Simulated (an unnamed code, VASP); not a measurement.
# AgBr: VASP beside the unnamed code, part 2 of 2

Wanted: the spread between two codes on one cell, functional and k mesh.

VASP 6.6.1 and the unnamed code.

So far: The starting structure; VASP: band structure, HSE03.

The database entry behind the starting cell differs from later determinations by our own check (about 0.6 % short of the room-temperature cell), so it need not match the best structure at ambient conditions.

## Step 3: unnamed code: band structure, HSE03

Level of this step: the unnamed code beside VASP: Kohn-Sham DFT, plane waves, HSE03 (unnamed code).

The unnamed code runs on its default PAW (the set named soft_2) files.

The same cell, functional, mesh and smearing now go to the unnamed code, which takes its cutoff from its data sets.

Input file input.yaml:

```yaml
crystal:
  lattice:
    - [0.0, 2.87015, 2.87015]
    - [2.87015, 0.0, 2.87015]
    - [2.87015, 2.87015, 0.0]
  atoms:
    - { symbol: Ag, position: [0.0, 0.0, 0.0] }
    - { symbol: Br, position: [0.5, 0.5, 0.5] }
hamiltonian:
  xc: { exchange: pbe, correlation: pbe, exx: { coeff: 0.25, omega: 0.3 } }
  pseudopotentials: { kind: paw }
kpoints:
  mp_grid: { grid: [4, 4, 4] }
  band_path:
    path:
      - [0.0, 0.0, 0.0]
      - [0.5, 0.0, 0.5]
      - [0.5, 0.2, 0.7]
      - [0.4, 0.35, 0.75]
      - [0.15, 0.15, 0.3]
      - [0.2, 0.2, 0.2]
      - [0.5, 0.5, 0.5]
      - [0.55, 0.4, 0.55]
      - [0.6, 0.25, 0.65]
      - [0.5, 0.25, 0.75]
      - [0.5, 0.5, 0.5]
      - [0.375, 0.375, 0.75]
      - [0.5, 0.0, 0.5]
    npoints: 1
scf:
  occupations: { method: gaussian, width: 0.02 }
  n_extra_bands: 7
output:
  forces: true
  stress: true
  eigenvalues: true
```

Started as:

```sh
> dft run input.yaml --threads 4 --pin off --max-ram 9216MiB --backend cpu --events-out ev --progress --plain --runs-dir out
```

Numbers of over 12 decimals in the logs are rounded to 6 here.

Output:

```text
Warning: output.stress: scf.convergence.dr2_threshold = 1e-7 eV (the SCF's general default) is looser than the 2e-10 eV advised for a printed stress (1e-10 eV for each atom of the cell: 2). What an SCF threshold leaves in a stress goes as its square root, and in the free energy as the threshold itself, and one threshold admits the most on a small cell: [figures from the program's tests cut] Set scf.convergence.dr2_threshold to 2e-10 eV or tighter. The threshold is an SCF's pass mark: one that does not reach it within its budget of iterations ends unconverged, or closes short of it on a stop that the run arms, and scf.convergence.dr2_threshold's page says what that costs each kind of run
Warning: output.stress: scf.exx.energy_threshold = 1e-6 eV is looser than the 2e-8 eV advised for a stress under a hybrid functional (1e-8 eV for each atom of the cell: 2). Every SCF of the exchange loop can meet its threshold on dr2 while the loop round them stops early: no threshold on dr2 bounds what that leaves in the stress. Set scf.exx.energy_threshold to 2e-8 eV or tighter. The threshold is the loop's pass mark: a loop that does not reach it within its budget of cycles ends unconverged, and scf.exx.energy_threshold's page has the law
scf.n_extra_bands = 7 over 13 filled bands (N_el = 26.0): the run solves 20 bands
Engine: dft, aarch64-unknown-linux-gnu
Pseudopotentials: kind: paw
Pseudopotential: Ag, paw, valence charge 19, recommended cutoff 420 eV (normal), Ag.paw
Pseudopotential: Br, paw, valence charge 7, recommended cutoff 420 eV (normal), Br.paw
Functional definition: unnamed
  parameter a_1 = 0.25
  parameter omega_1 = 0.3/angstrom
  exchange = pbe_x + (-a_1)*pbe_x_sr(omega_1) + a_1*exact_x_sr(omega_1)
  correlation = pbe_c
Crystal: 2 atoms, lattice volume = 47.287 Å³
Basis set: ecut = 420 eV, 941 PW (Γ), exchange–correlation on 60×60×60 points (8 copies of the dense FFT grid, shifted against one another)
Bands: 20, of which v1, the nominal top of the filled ones, is band 13 counted from 1 (12 counted from 0)
Symmetry: 48 space group operations
Space group: Fm-3m (ITA 225), of the structure as read, at distance tolerance 3.6e-5 Å
k-points: 8 of 64
Non-local potential: Ag, projectors of the file, l = 0: 3, l = 1: 2, l = 2: 2, l = 3: 1
Non-local potential: Br, projectors of the file, l = 0: 2, l = 1: 2, l = 2: 2
PAW form: soft (Blöchl's): semilocal exchange-correlation on the pseudo side does not see the compensation charge
PAW frozen core: Ag, regenerated for the run's functional, and the local potential with it (the file was generated under x = pbe(κ = 0.804, μ = 0.219515), c = pbe(β = 0.066725))
PAW frozen core: Br, regenerated for the run's functional, and the local potential with it (the file was generated under x = pbe(κ = 0.804, μ = 0.219515), c = pbe(β = 0.066725))
PAW one-centre angular grid: Ag, 590 points (default); XC on 96 Gauss nodes
PAW one-centre angular grid: Br, 110 points (default); XC on 64 Gauss nodes
Initial density: superposition of atomic densities (neutral atoms: chi_scale 0, normalization atom), corrected by the library's trained network
Initial wavefunctions: pseudopotential atomic-orbital guess
Functional: x = pbe(κ = 0.804, μ = 0.219515), c = pbe(β = 0.066725), warm-up for x = pbe(κ = 0.804, μ = 0.219515) + 0.25 (exact − pbe) at short range (hse, ω = 0.3 Å⁻¹), c = pbe(β = 0.066725)
SCF iter   1: F=—  HF=-10374.320890 eV  |F-HF|=—  |Δ(HF+E_count)|=         —  Δρ=1.43e-3  dr2=7.45e-4  ethr=1.77e-3  ⟨swp⟩=10.0  Hψ=758  notcnv=0
preconditioner: auto → none  [insulator: Δε(μ)=0.650 eV  Ē_g=13.310 eV  σ=0.020 eV  W_gap=1.00  n_scr=14 (ndim 8)  ℏωp=22.9 eV  f_vac=0.022  D(μ)=0.00/eV (n_scr^D=0)]
iter 2 solved again at ethr=2.35e-7 eV; its pass at ethr=2.87e-6 eV (dr2=6.10e-5 eV) is discarded
SCF iter   2: F=—  HF=-10374.320955 eV  |F-HF|=—  |Δ(HF+E_count)|=   6.53e-5  Δρ=4.11e-4  dr2=6.08e-5  ethr=2.35e-7  ⟨swp⟩=2.1  Hψ=728  notcnv=0  defer=1
SCF iter   3: F=-10374.320965 eV  HF=-10374.320961 eV  |F-HF|=3.80e-6  |Δ(HF+E_count)|=   5.60e-6  Δρ=1.92e-4  dr2=1.09e-5  ethr=2.34e-7  ⟨swp⟩=3.0  Hψ=313  notcnv=0
SCF 1 stopped early in 3 iterations: F = -10374.320965 eV  dr2 = 1.09e-5
  greatest PAW one-centre occupation: 1.000 electrons in one spin orbital (limit 2), on the Ag atom at site 0 (counted from 0), in its partial waves of l = 0
Initial density: handed on by an earlier stage of this run
Initial wavefunctions: those handed on with the density
Functional: x = pbe(κ = 0.804, μ = 0.219515) + 0.25 (exact − pbe) at short range (hse, ω = 0.3 Å⁻¹), c = pbe(β = 0.066725)
Exchange kernel: α = 0.2500, screened, ω = 0.3000 Å⁻¹, Wigner–Seitz truncation, v(0) = 502.4406 eV·Å³, q-mesh 4×4×4, nearest image of the exchange supercell L = 16.24 Å, pair-density grid 15×15×15, without the augmentation charges, whose exchange is taken in its separable form by FFT convolution over the k-point mesh (sized by the pseudopotential files, 24×24×24 at the most), smooth part of the exact exchange by density-matrix convolution
Frozen-core exchange: fock
SCF iter   1: F=—  HF=-10379.654826 eV  |F-HF|=—  |Δ(HF+E_count)|=         —  Δρ=9.16e-3  dr2=4.06e-2  ethr=4.19e-7  ⟨swp⟩=6.0  Hψ=750  notcnv=0
preconditioner: auto → none  [insulator: Δε(μ)=1.844 eV  Ē_g=15.061 eV  σ=0.020 eV  W_gap=1.00  n_scr=14 (ndim 8)  ℏωp=22.9 eV  f_vac=0.022  D(μ)=0.00/eV (n_scr^D=0)]
SCF iter   2: F=—  HF=-10379.644596 eV  |F-HF|=—  |Δ(HF+E_count)|=   1.02e-2  Δρ=3.84e-3  dr2=4.65e-3  ethr=4.19e-7  ⟨swp⟩=5.0  Hψ=550  notcnv=0
SCF iter   3: F=—  HF=-10379.649421 eV  |F-HF|=—  |Δ(HF+E_count)|=   4.83e-3  Δρ=1.99e-3  dr2=1.37e-3  ethr=4.19e-7  ⟨swp⟩=4.2  Hψ=487  notcnv=0
SCF iter   4: F=—  HF=-10379.649124 eV  |F-HF|=—  |Δ(HF+E_count)|=   2.98e-4  Δρ=7.85e-4  dr2=1.72e-4  ethr=4.19e-7  ⟨swp⟩=3.0  Hψ=339  notcnv=0
SCF iter   5: F=—  HF=-10379.649286 eV  |F-HF|=—  |Δ(HF+E_count)|=   1.62e-4  Δρ=3.19e-4  dr2=4.27e-5  ethr=4.19e-7  ⟨swp⟩=3.0  Hψ=319  notcnv=0
SCF iter   6: F=-10379.649274 eV  HF=-10379.649274 eV  |F-HF|=9.16e-8  |Δ(HF+E_count)|=   1.24e-5  Δρ=2.26e-5  dr2=1.45e-6  ethr=1.59e-7  ⟨swp⟩=3.0  Hψ=315  notcnv=0
SCF 2 stopped early in 6 iterations: F = -10379.649274 eV  dr2 = 1.45e-6
  greatest PAW one-centre occupation: 1.001 electrons in one spin orbital (limit 2), on the Ag atom at site 0 (counted from 0), in its partial waves of l = 1
hybrid outer 1: dexx = +7.172e-3 eV, tail = 1.72e-5 eV
Exchange kernel: α = 0.2500, screened, ω = 0.3000 Å⁻¹, Wigner–Seitz truncation, v(0) = 502.4406 eV·Å³, q-mesh 4×4×4, nearest image of the exchange supercell L = 16.24 Å, pair-density grid 15×15×15, without the augmentation charges, whose exchange is taken in its separable form by FFT convolution over the k-point mesh (sized by the pseudopotential files, 24×24×24 at the most), smooth part of the exact exchange by density-matrix convolution
Frozen-core exchange: fock
SCF iter   1: F=—  HF=-10379.649525 eV  |F-HF|=—  |Δ(HF+E_count)|=         —  Δρ=4.80e-5  dr2=3.44e-7  ethr=3.31e-7  ⟨swp⟩=4.0  Hψ=434  notcnv=0
preconditioner: auto → none  [insulator: Δε(μ)=1.827 eV  Ē_g=14.968 eV  σ=0.020 eV  W_gap=1.00  n_scr=14 (ndim 8)  ℏωp=22.9 eV  f_vac=0.026  D(μ)=0.00/eV (n_scr^D=0)]
SCF iter   2: F=—  HF=-10379.649526 eV  |F-HF|=—  |Δ(HF+E_count)|=   2.40e-8  Δρ=1.50e-5  dr2=3.97e-8  ethr=9.74e-10  ⟨swp⟩=3.5  Hψ=340  notcnv=0
SCF iter   3: F=-10379.649526 eV  HF=-10379.649526 eV  |F-HF|=5.47e-9  |Δ(HF+E_count)|=   1.77e-8  Δρ=4.28e-6  dr2=1.11e-8  ethr=1.37e-10  ⟨swp⟩=3.1  Hψ=329  notcnv=0  defer=1
SCF 3 converged in 3 iterations: F = -10379.649526 eV  dr2 = 1.11e-8
  Residual-converged pass: ⟨swp⟩=3.0  Hψ=309  notcnv=0  max |occ|·‖R‖ = 2.3e-6 eV (tolerance 2.4e-6 eV)  dr2=1.11e-8  dr2_onsite=6.17e-10  max |Δocc| = 0.0e0
hybrid outer 2: dexx = +1.971e-7 eV, tail = 3.46e-8 eV, Δε = 1.39e-3 eV (about 6.03e-5 eV left of the loop's levels)
NSCF: frozen V_eff on 13 k-points
hybrid SCF converged: 2 outer / 9 inner (+3 warm-up), last move |dexx| = 1.97e-7 eV, tail = 3.46e-8 eV
Stability not checked: this state was not tested for a lower state beside it, because the functional holds exact exchange (a hybrid, or Hartree-Fock), whose exchange loop this test does not read (fock_operator; see scf.lower_state_search)
Free energy (F): -10379.649526 eV
Frozen-core exchange: fock
Harris-Foulkes:  -10379.649526 eV  (|F-HF|=5.47e-9)
Internal energy: -10379.649526 eV  (E = F + TS)
E sigma→0 (E₀):  -10379.649526 eV
Fermi energy:    8.344792 eV
--- Per-component energies (eV) ---
  E_band       = -414.252285
  E_kinetic    = 663.013226
  E_local      = -3331.738437  (includes V_loc(G=0)·N_el)
  E_nonlocal   = 155.101776
  E_hartree    = 1462.259342
  E_xc         = -358.958309
  E_vxc        = -270.418594  (∫ρ·V_xc dr)
  E_exx        = -89.016154  (= α·E_x^exact, valence–valence)
  E_paw        = -6158.052724  (= ΣΔE_a)
  E_vpaw       = -376.700260  (= ΣTr[D̂ρ^β])
  E_aug_tail   = 0.000321  (compensation charges beyond the density's cutoff)
  E_ewald      = -2721.318514
  E_core_change = -0.940052  (= ΣΔE_core)
  E_smearing   = -0.000000  (= −TS)
  E_closure    = -0.000000  (closes the sum)
  Σ components = -10379.649526   (vs F -10379.649526, Δ=0.00e0)
--- Forces (eV/Å), atoms counted from 1 ---
  atom   1  Ag    -0.00000000    -0.00000000     0.00000000
  atom   2  Br     0.00000000    -0.00000000    -0.00000000
  max |Σ_I F_I| component: 2.04e-30 eV/Å
--- Stress (GPa, compression-positive) ---
        2.319516      -0.000000       0.000000
        0.000000       2.319516       0.000000
        0.000000      -0.000000       2.319516
  P = ⅓ Tr σ = 2.3195 GPa (23.195 kbar)
--- Band table (eV; the first three rows and the last of 8) ---
  k-point 0: bands = [... 9 lower, 4.1285, 5.6099, 5.6099, 5.6099, 9.2582, 18.5036, 18.5036, 18.5036, ... 3 higher]
  k-point 1: bands = [... 9 lower, 4.2720, 4.8492, 6.6604, 6.6604, 11.4437, 15.7975, 16.8952, 16.8952, ... 3 higher]
  k-point 2: bands = [... 9 lower, 4.4256, 4.9166, 7.4309, 7.4309, 12.1949, 15.3806, 15.3806, 15.5536, ... 3 higher]
  k-point 7: bands = [... 9 lower, 4.5351, 4.8102, 4.8102, 5.8151, 12.4351, 15.8421, 16.2352, 16.2352, ... 3 higher]
```

It took 16 s on 4 threads of Arm Neoverse V1, shared host; peak memory 0.71 GiB.

## Step 4: Comparison

Known differences besides the potentials themselves: exact exchange at q = 0 is treated differently, which shows on coarse meshes; VASP keeps PBE cores, the unnamed code makes them for the functional; the data sets hold 26 valence electrons in the unnamed code (default PAW (the set named soft_2) files) and 18 in VASP; the cutoff is 420 eV in the unnamed code and 400 eV in VASP; VASP takes a coarser grid for exact exchange (PRECFOCK = Fast). Total energies have different zeros and are not compared.

Compared:

```tsv
quantity	unnamed code	VASP	difference
gap over the path points (eV)	1.827	1.803	+0.024
```

Levels at points of the path, from each program's valence-band top (eV; 4 filled, then empty):

```tsv
k (reciprocal lattice)	unnamed code	VASP
0.000 0.000 0.000	-3.30 -1.82 -1.82 -1.82 1.83 11.07 11.07	-3.28 -1.83 -1.83 -1.83 1.80 11.06 11.06
0.500 0.000 0.500	-2.90 -2.80 -2.78 -2.78 2.80 8.03 10.38	-2.88 -2.79 -2.79 -2.78 2.79 8.02 10.38
0.500 0.200 0.700	-2.90 -2.68 -2.60 -1.66 4.66 8.48 8.88	-2.87 -2.66 -2.59 -1.66 4.65 8.48 8.86
0.400 0.350 0.750	-2.95 -2.62 -2.32 -1.34 4.25 7.96 9.42	-2.92 -2.61 -2.31 -1.33 4.24 7.95 9.41
0.150 0.150 0.300	-3.14 -2.28 -1.83 -0.50 4.17 8.63 8.84	-3.11 -2.27 -1.83 -0.50 4.15 8.62 8.84
0.200 0.200 0.200	-3.21 -2.53 -1.04 -1.04 3.49 8.82 10.02	-3.18 -2.53 -1.04 -1.04 3.46 8.82 10.01
0.500 0.500 0.500	-3.00 -2.51 0.00 0.00 4.76 7.95 7.95	-2.98 -2.50 0.00 0.00 4.75 7.94 7.94
0.550 0.400 0.550	-3.00 -2.54 -0.78 -0.30 5.55 6.46 8.55	-2.98 -2.53 -0.78 -0.29 5.54 6.45 8.54
0.600 0.250 0.650	-2.95 -2.62 -2.32 -1.34 4.25 7.96 9.42	-2.92 -2.61 -2.31 -1.33 4.24 7.95 9.41
0.500 0.250 0.750	-2.90 -2.62 -2.62 -1.62 5.00 8.41 8.80	-2.87 -2.61 -2.61 -1.61 5.00 8.40 8.80
```

Among the levels compared at these points, filled levels agree within 24 meV and empty ones within 24 meV.

## Step 5: Results

```json
{
 "difference in gap over the path points (band structure, HSE03)": "0.024 eV"
}
```

The difference in gap over the path points is 0.024 eV (band structure, HSE03), within the 0.08 eV picked in this series as the mark of a large difference. How closely two codes agree says nothing of how well the functional describes the real material.

[Lines on the potential files, build, host, timing and source positions are cut from VASP's logs without a mark.]

[Logs are printed without paths, hosts, clocks, repeated set-up lines and the standing remarks that a program may print on its own settings, such as how far it seeks lower states.]

[Hosts, paths, dates, database ids (printed as entryN), source tags and the programs' standing remarks are cut or masked in the printed files.]
